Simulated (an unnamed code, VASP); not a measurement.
# Cross-check of HfS2 between VASP and the unnamed code, part 2 of 2

Aim: how closely do two programs agree when they are given the same cell, functional and k mesh? The cell is taken from a series of runs on this material, whose earlier steps may have relaxed, scaled, displaced or heated it; both programs get it as it stands.

VASP 6.6.1 and the unnamed code.

So far: Starting point; the unnamed code: zone-centre phonons, PBEsol with D3(BJ).

## 3. VASP: zone-centre phonons, PBEsol with D3(BJ)

Level of this step: PBEsol with D3(BJ); plane waves and PAW (S, Hf_pv) (VASP).

The same cell, functional, mesh and smearing now go to VASP, with its own data sets.

Lines of VASP's logs that name or quote its potential files are left out.

Input file INCAR:

```
SYSTEM = HfS2
PREC = Accurate
ENCUT = 500
EDIFF = 1E-08
NELM = 120
ISMEAR = 0
SIGMA = 0.02
LREAL = .FALSE.
ALGO = Normal
GGA = PS
IVDW = 12
NBANDS = 17
LASPH = .TRUE.
LORBIT = 11
LWAVE = .FALSE.
LCHARG = .FALSE.
ISIF = 2
IBRION = 6
NFREE = 2
POTIM = 0.015
NSW = 1
GGA_COMPAT = .FALSE.
KPAR = 2
```

Input file POSCAR:

```
HfS2
1.0
    3.4744447257      0.0000000000      0.0000000000
   -1.7372223628      3.0089573965      0.0000000000
    0.0000000000      0.0000000000      5.3487945573
S Hf
2 1
Direct
    0.6666666667      0.3333333333      0.7240529836
    0.3333333333      0.6666666667      0.2759470164
    0.0000000000      0.0000000000      0.0000000000
```

Input file KPOINTS:

```
Automatic mesh
0
Gamma
15 15 8
0 0 0
```

PAW data sets: S and Hf_pv (PBE family, release 64).

Run with:

```console
$ mpirun -np 2 vasp_std
```

Numbers of over 12 decimals in the logs are rounded to 6 here.

The program printed:

```text
[banner, memory and clock lines left out]
running    2 mpi-ranks, on    1 nodes
 distrk:  each k-point on    1 cores,    2 groups
 distr:  one band on    1 cores,    1 groups

 POSCAR found type information on POSCAR S Hf
 POSCAR found :  2 types and       3 ions
|                                                                             |
|               ----> ADVICE to this user running VASP <----                  |
|                                                                             |
|     You enforced a specific xc type in the INCAR file but a different       |
|     [... a line on the potential file left out ...]
|     I HOPE YOU KNOW WHAT YOU ARE DOING!                                     |
|                                                                             |

 LDA part: xc-table for (Slater+PW92), standard interpolation
 POSCAR, INCAR and KPOINTS ok, starting setup
 FFT: planning ... GRIDC
 FFT: planning ... GRID_SOFT
 FFT: planning ... GRID
 WAVECAR not read
 entering main loop
       N       E                     dE             d eps       ncg     rms          rms(c)
DAV:   1     0.872096703852E+02    0.87210E+02   -0.11011E+04  6528   0.114E+03
DAV:   2    -0.206290765557E+02   -0.10784E+03   -0.10495E+03  8615   0.245E+02
DAV:   3    -0.252068855690E+02   -0.45778E+01   -0.45640E+01  8652   0.437E+01
DAV:   4    -0.252534541240E+02   -0.46569E-01   -0.46547E-01  9040   0.515E+00
DAV:   5    -0.252541986302E+02   -0.74451E-03   -0.74437E-03  9039   0.606E-01    0.583E+01
DAV:   6    -0.239886966375E+02    0.12655E+01   -0.35133E+00  7701   0.920E+00    0.407E+01
DAV:   7    -0.239344453550E+02    0.54251E-01   -0.15369E+00  8563   0.733E+00    0.338E+00
DAV:   8    -0.238766793772E+02    0.57766E-01   -0.24455E-01  7638   0.306E+00    0.203E+00
DAV:   9    -0.238726038429E+02    0.40755E-02   -0.34390E-02  8773   0.107E+00    0.518E-01
DAV:  10    -0.238727467124E+02   -0.14287E-03   -0.25349E-03  8059   0.292E-01    0.288E-01
DAV:  11    -0.238727855062E+02   -0.38794E-04   -0.33293E-04  8642   0.113E-01    0.278E-01
DAV:  12    -0.238727521431E+02    0.33363E-04   -0.11647E-04  7591   0.635E-02    0.349E-02
DAV:  13    -0.238727526608E+02   -0.51771E-06   -0.77701E-06  8788   0.174E-02    0.618E-03
DAV:  14    -0.238727525839E+02    0.76976E-07   -0.32071E-07  8776   0.364E-03    0.373E-03
DAV:  15    -0.238727525801E+02    0.37421E-08   -0.39991E-08  8310   0.121E-03
   1 F= -.24974250E+02 E0= -.24974239E+02  d E =-.235131E-04
[... from here on, the cycles between the ionic steps are left out ...]
   2 F= -.24973614E+02 E0= -.24973603E+02  d E =-.218872E-04
   3 F= -.24973614E+02 E0= -.24973603E+02  d E =-.218863E-04
   4 F= -.24973681E+02 E0= -.24973676E+02  d E =-.104112E-04
   5 F= -.24971979E+02 E0= -.24971967E+02  d E =-.240526E-04
   6 F= -.24973672E+02 E0= -.24973661E+02  d E =-.225404E-04
   7 F= -.24973672E+02 E0= -.24973661E+02  d E =-.225401E-04
   8 F= -.24972132E+02 E0= -.24972121E+02  d E =-.226544E-04
 Finite differences progress:
  Degree of freedom:   4/  4
  Displacement:        1/  2
  Total:               7/  8
 bond charge predicted
       N       E                     dE             d eps       ncg     rms          rms(c)
DAV:   1    -0.238579986660E+02    0.12636E-01   -0.26949E+00  6534   0.127E+01    0.112E+00
DAV:   2    -0.238709217439E+02   -0.12923E-01   -0.14725E-01  8134   0.267E+00    0.454E-01
DAV:   3    -0.238707581912E+02    0.16355E-03   -0.18378E-03  8589   0.364E-01    0.256E-01
DAV:   4    -0.238706488053E+02    0.10939E-03   -0.37239E-04  9154   0.111E-01    0.125E-01
DAV:   5    -0.238706352292E+02    0.13576E-04   -0.59782E-05  8395   0.567E-02    0.549E-02
DAV:   6    -0.238706350237E+02    0.20548E-06   -0.68198E-06  8416   0.169E-02    0.284E-02
DAV:   7    -0.238706351840E+02   -0.16026E-06   -0.52279E-06  7348   0.115E-02    0.177E-02
DAV:   8    -0.238706349052E+02    0.27881E-06   -0.10949E-06  7254   0.579E-03    0.476E-03
DAV:   9    -0.238706349168E+02   -0.11635E-07   -0.94799E-08  8736   0.175E-03    0.271E-03
DAV:  10    -0.238706349165E+02    0.24716E-09   -0.37279E-09  3952   0.497E-04
   9 F= -.24972132E+02 E0= -.24972121E+02  d E =-.226559E-04
 Finite differences progress:
  Degree of freedom:   4/  4
  Displacement:        2/  2
  Total:               8/  8
```

From OUTCAR (step 3):

```text
ion  position               nearest neighbor table
   1  0.667  0.333  0.724-   3 2.49   3 2.49   3 2.49
   2  0.333  0.667  0.276-   3 2.49   3 2.49   3 2.49
   3  0.000  0.000  0.000-   1 2.49   2 2.49   1 2.49   2 2.49   1 2.49   2 2.49

  LATTYP: Found a hexagonal cell.
 ALAT       =     3.4744447257
 C/A-ratio  =     1.5394674486

 Subroutine GETGRP returns: Found 12 space group operations
 (whereof 12 operations were pure point group operations)

The static configuration has the point symmetry D_3d.

 Found    192 irreducible k-points:

   k-points           NKPTS =    192   k-points in BZ     NKDIM =    192   number of bands    NBANDS=     17

   dimension x,y,z NGX =    28 NGY =   28 NGZ =   40
   dimension x,y,z NGXF=    56 NGYF=   56 NGZF=   80

   ENCUT  =  500.0 eV  36.75 Ry    6.06 a.u.   6.33  6.33  9.75*2*pi/ulx,y,z

   NELECT =      22.0000    total number of electrons

 k-points in reciprocal lattice and weights: Automatic mesh
   0.00000000  0.00000000  0.00000000       0.001
   0.06666667 -0.00000000  0.00000000       0.003
   0.13333333  0.00000000  0.00000000       0.003
   0.20000000 -0.00000000  0.00000000       0.003
   0.26666667  0.00000000  0.00000000       0.003
   0.33333333  0.00000000  0.00000000       0.003
   0.40000000 -0.00000000  0.00000000       0.003
   0.46666667 -0.00000000  0.00000000       0.003
   0.06666667  0.06666667  0.00000000       0.003
[...]
0.33333333  0.26666667  0.50000000       0.007
   0.33333333  0.33333333  0.50000000       0.001

 Edisp (eV)   -1.10150

 average (electrostatic) potential at core
       1 -85.7041       2 -85.6345       3 -36.6812

 E-fermi :   5.6745

 k-point     1 :       0.0000    0.0000    0.0000
  band No.  band energies     occupation
    ...
      7       2.2129      2.00000
      8       2.2129      2.00000
      9       5.2023      2.00000
     10       5.2023      2.00000
     11       5.6782      0.79635
     12       7.0998      0.00000
     13       7.0998      0.00000
     14       7.3878      0.00000
     15      10.0908      0.00000
     16      10.0908      0.00000
    ...

 k-point     2 :       0.0667   -0.0000    0.0000
  band No.  band energies     occupation
    ...
      7       2.1469      2.00000
      8       2.2434      2.00000
      9       4.7636      2.00000
     10       5.0184      2.00000
     11       5.5894      2.00000
     12       7.0939      0.00000
     13       7.2883      0.00000
     14       7.4877      0.00000
     15       9.9576      0.00000
     16      10.1225      0.00000
    ...

 k-point     3 :       0.1333    0.0000    0.0000
  band No.  band energies     occupation
    ...
      7       1.9867      2.00000
      8       2.3254      2.00000
      9       3.8261      2.00000
     10       4.6297      2.00000
     11       5.2996      2.00000
     12       6.9011      0.00000
     13       7.6784      0.00000
     14       7.7844      0.00000
     15      10.1447      0.00000
     16      10.2626      0.00000
    ...

 Edisp (eV)   -1.10150

  Total       1.61256     1.61256     1.61091     0.00000     0.00000     0.00000
  in kB      46.20282    46.20282    46.15573     0.00000     0.00000     0.00000
  external pressure =       46.19 kB  Pullay stress =        0.00 kB

  energy-cutoff  :      500.00
  volume of cell :       55.92
      direct lattice vectors                 reciprocal lattice vectors
     3.474444726  0.000000000  0.000000000     0.287815775  0.166170515  0.000000000
    -1.737222363  3.008957397  0.000000000     0.000000000  0.332341030  0.000000000
     0.000000000  0.000000000  5.348794557     0.000000000  0.000000000  0.186958013

 POSITION                                       TOTAL-FORCE (eV/Angst)
 -----------------------------------------------------------------------------------
      1.73722      1.00299      3.87281         0.000000     -0.000000     -0.085360
     -0.00000      2.00597      1.47598        -0.000000      0.000000     -0.197082
      0.00000      0.00000     -0.01500         0.000000     -0.000000      0.282443
 -----------------------------------------------------------------------------------
    total drift:                                0.000000     -0.000000      0.000007

  FREE ENERGIE OF THE ION-ELECTRON SYSTEM (eV)
  ---------------------------------------------------
  free  energy   TOTEN  =       -24.9721319472 eV

  energy  without entropy=      -24.9721092913  energy(sigma->0) =      -24.97212062

 Eigenvectors and eigenvalues of the dynamical matrix
 ----------------------------------------------------

   1 f  =   10.990714 THz    69.056692 2PiTHz  366.610755 cm-1    45.453920 meV
             X         Y         Z           dx          dy          dz
      1.737222  1.002986  3.872811     0.000000   -0.000000    0.707107
     -0.000000  2.005972  1.475984    -0.000000    0.000000   -0.707107
      0.000000  0.000000  0.000000     0.000000    0.000000    0.000000

   2 f  =    9.875438 THz    62.049210 2PiTHz  329.409168 cm-1    40.841513 meV
             X         Y         Z           dx          dy          dz
      1.737222  1.002986  3.872811     0.000000    0.000000    0.606476
     -0.000000  2.005972  1.475984     0.000000    0.000000    0.606476
      0.000000  0.000000  0.000000    -0.000000    0.000000   -0.514173

   3 f  =    8.162639 THz    51.287372 2PiTHz  272.276324 cm-1    33.757947 meV
             X         Y         Z           dx          dy          dz
      1.737222  1.002986  3.872811    -0.505252   -0.494692    0.000000
     -0.000000  2.005972  1.475984     0.505252    0.494692   -0.000000
      0.000000  0.000000  0.000000    -0.000000    0.000000   -0.000000

   4 f  =    8.162639 THz    51.287372 2PiTHz  272.276324 cm-1    33.757947 meV
             X         Y         Z           dx          dy          dz
      1.737222  1.002986  3.872811    -0.494692    0.505252    0.000000
     -0.000000  2.005972  1.475984     0.494692   -0.505252   -0.000000
      0.000000  0.000000  0.000000    -0.000000    0.000000    0.000000

   5 f  =    5.166906 THz    32.464626 2PiTHz  172.349421 cm-1    21.368595 meV
             X         Y         Z           dx          dy          dz
      1.737222  1.002986  3.872811     0.433349    0.424308    0.000000
     -0.000000  2.005972  1.475984     0.433349    0.424308   -0.000000
      0.000000  0.000000  0.000000    -0.367366   -0.359701    0.000000

   6 f  =    5.166906 THz    32.464626 2PiTHz  172.349421 cm-1    21.368595 meV
             X         Y         Z           dx          dy          dz
      1.737222  1.002986  3.872811     0.424308   -0.433349   -0.000000
     -0.000000  2.005972  1.475984     0.424308   -0.433349   -0.000000
      0.000000  0.000000  0.000000    -0.359701    0.367366   -0.000000

   7 f/i=    0.000079 THz     0.000499 2PiTHz    0.002646 cm-1     0.000328 meV
             X         Y         Z           dx          dy          dz
      1.737222  1.002986  3.872811    -0.038319   -0.361528    0.000000
     -0.000000  2.005972  1.475984    -0.038319   -0.361528    0.000000
      0.000000  0.000000  0.000000    -0.090403   -0.852927    0.000000

   8 f/i=    0.000079 THz     0.000499 2PiTHz    0.002646 cm-1     0.000328 meV
             X         Y         Z           dx          dy          dz
      1.737222  1.002986  3.872811     0.361528   -0.038319    0.000000
     -0.000000  2.005972  1.475984     0.361528   -0.038319    0.000000
      0.000000  0.000000  0.000000     0.852927   -0.090403    0.000000

   9 f/i=    0.000503 THz     0.003159 2PiTHz    0.016770 cm-1     0.002079 meV
             X         Y         Z           dx          dy          dz
      1.737222  1.002986  3.872811     0.000000    0.000000    0.363575
     -0.000000  2.005972  1.475984     0.000000    0.000000    0.363575
      0.000000  0.000000  0.000000     0.000000    0.000000    0.857687

 ELASTIC MODULI CONTR FROM IONIC RELAXATION (kBar)
 Direction    XX          YY          ZZ          XY          YZ          ZX
 --------------------------------------------------------------------------------
 XX        -608.0984   -327.9431   -651.8795     -0.0000    345.0641      0.0000
 YY        -327.9431   -608.0984   -651.8795     -0.0000   -345.0641     -0.0000
 ZZ        -651.8795   -651.8795   -907.9660     -0.0000      0.0000     -0.0000
 XY          -0.0000     -0.0000     -0.0000   -140.0776     -0.0000    345.0640
 YZ         345.0641   -345.0641      0.0000     -0.0000   -850.0234     -0.0000
 ZX           0.0000     -0.0000     -0.0000    345.0640     -0.0000   -850.0227
 --------------------------------------------------------------------------------

 total charge
# of ion       s       p       d       tot
------------------------------------------
    1        1.343   2.418   0.000   3.761
    2        1.343   2.418   0.000   3.761
    3        0.326   6.607   1.595   8.529
--------------------------------------------------
tot          3.012  11.444   1.595  16.051

[... 3 further parts left out ...]
```

CONTCAR:

```
HfS2
   1.00000000000000
     3.4744447257000002    0.0000000000000000    0.0000000000000000
    -1.7372223628000001    3.0089573965000000    0.0000000000000000
     0.0000000000000000    0.0000000000000000    5.3487945572999998
  S               Hf
     2     1
Direct
     0.6666666667000030    0.3333333332999970    0.7240529836000036
     0.3333333332999970    0.6666666667000030    0.2759470164000035
     0.0000000000000000    0.0000000000000000   -0.0028043701883311
```

Levels, forces or a CONTCAR printed for this step are those of its last displaced cell, not of the structure at rest.

## 4. Differences

Known differences besides the potentials themselves: the data sets hold 38 valence electrons in the unnamed code (on its PAW soft_1 files) and 22 in VASP; the cutoff is 420 eV in the unnamed code and 500 eV in VASP; the unnamed code makes its cores anew for this functional, VASP keeps those of its PBE data sets; the unnamed code takes the dispersion share of the force constants at frozen C6 weights, VASP differentiates the full forces; VASP uses finite displacements, the unnamed code perturbation theory. Total energies have different zeros and are not compared.

The two programs side by side:

| quantity | unnamed code | VASP | difference |
| --- | --- | --- | --- |
| optical mode 1 to 2 (cm⁻¹) | 172.5 | 172.3 | +0.08 % |
| optical mode 3 to 4 (cm⁻¹) | 271.9 | 272.3 | -0.14 % |
| optical mode 5 (cm⁻¹) | 328.2 | 329.4 | -0.36 % |
| optical mode 6 (cm⁻¹) | 366.9 | 366.6 | +0.07 % |

Modes are paired by rising frequency, not by their patterns, so a pair may set unlike modes beside each other; they are those without the splitting of longitudinal modes.

## 5. Outcome

| Quantity | Value |
| --- | --- |
| r.m.s. difference of the optical zone-centre modes, each program's sorted by frequency (zone-centre phonons, PBEsol with D3(BJ)) | 0.55 cm⁻¹ |

**Reading.** The r.m.s. difference of the optical zone-centre modes, each program's sorted by frequency is 0.55 cm⁻¹ (zone-centre phonons, PBEsol with D3(BJ)). The data sets hold unlike numbers of valence electrons (38 in the unnamed code and 22 in VASP), so part of the differences may come from the potentials. How closely two codes agree says nothing of how well the functional describes the real material.

[Lines on the potential files, build, host, timing and source positions are cut from VASP's logs without a mark.]

[Logs are printed without paths, hosts, clocks, repeated set-up lines and the standing remarks that a program may print on its own settings, such as how far it seeks lower states.]

[Hosts, paths, dates, database ids (printed as entryN), source tags and the programs' standing remarks are cut or masked in the printed files.]

[VASP runs that did not converge can be left out without a line of their own.]
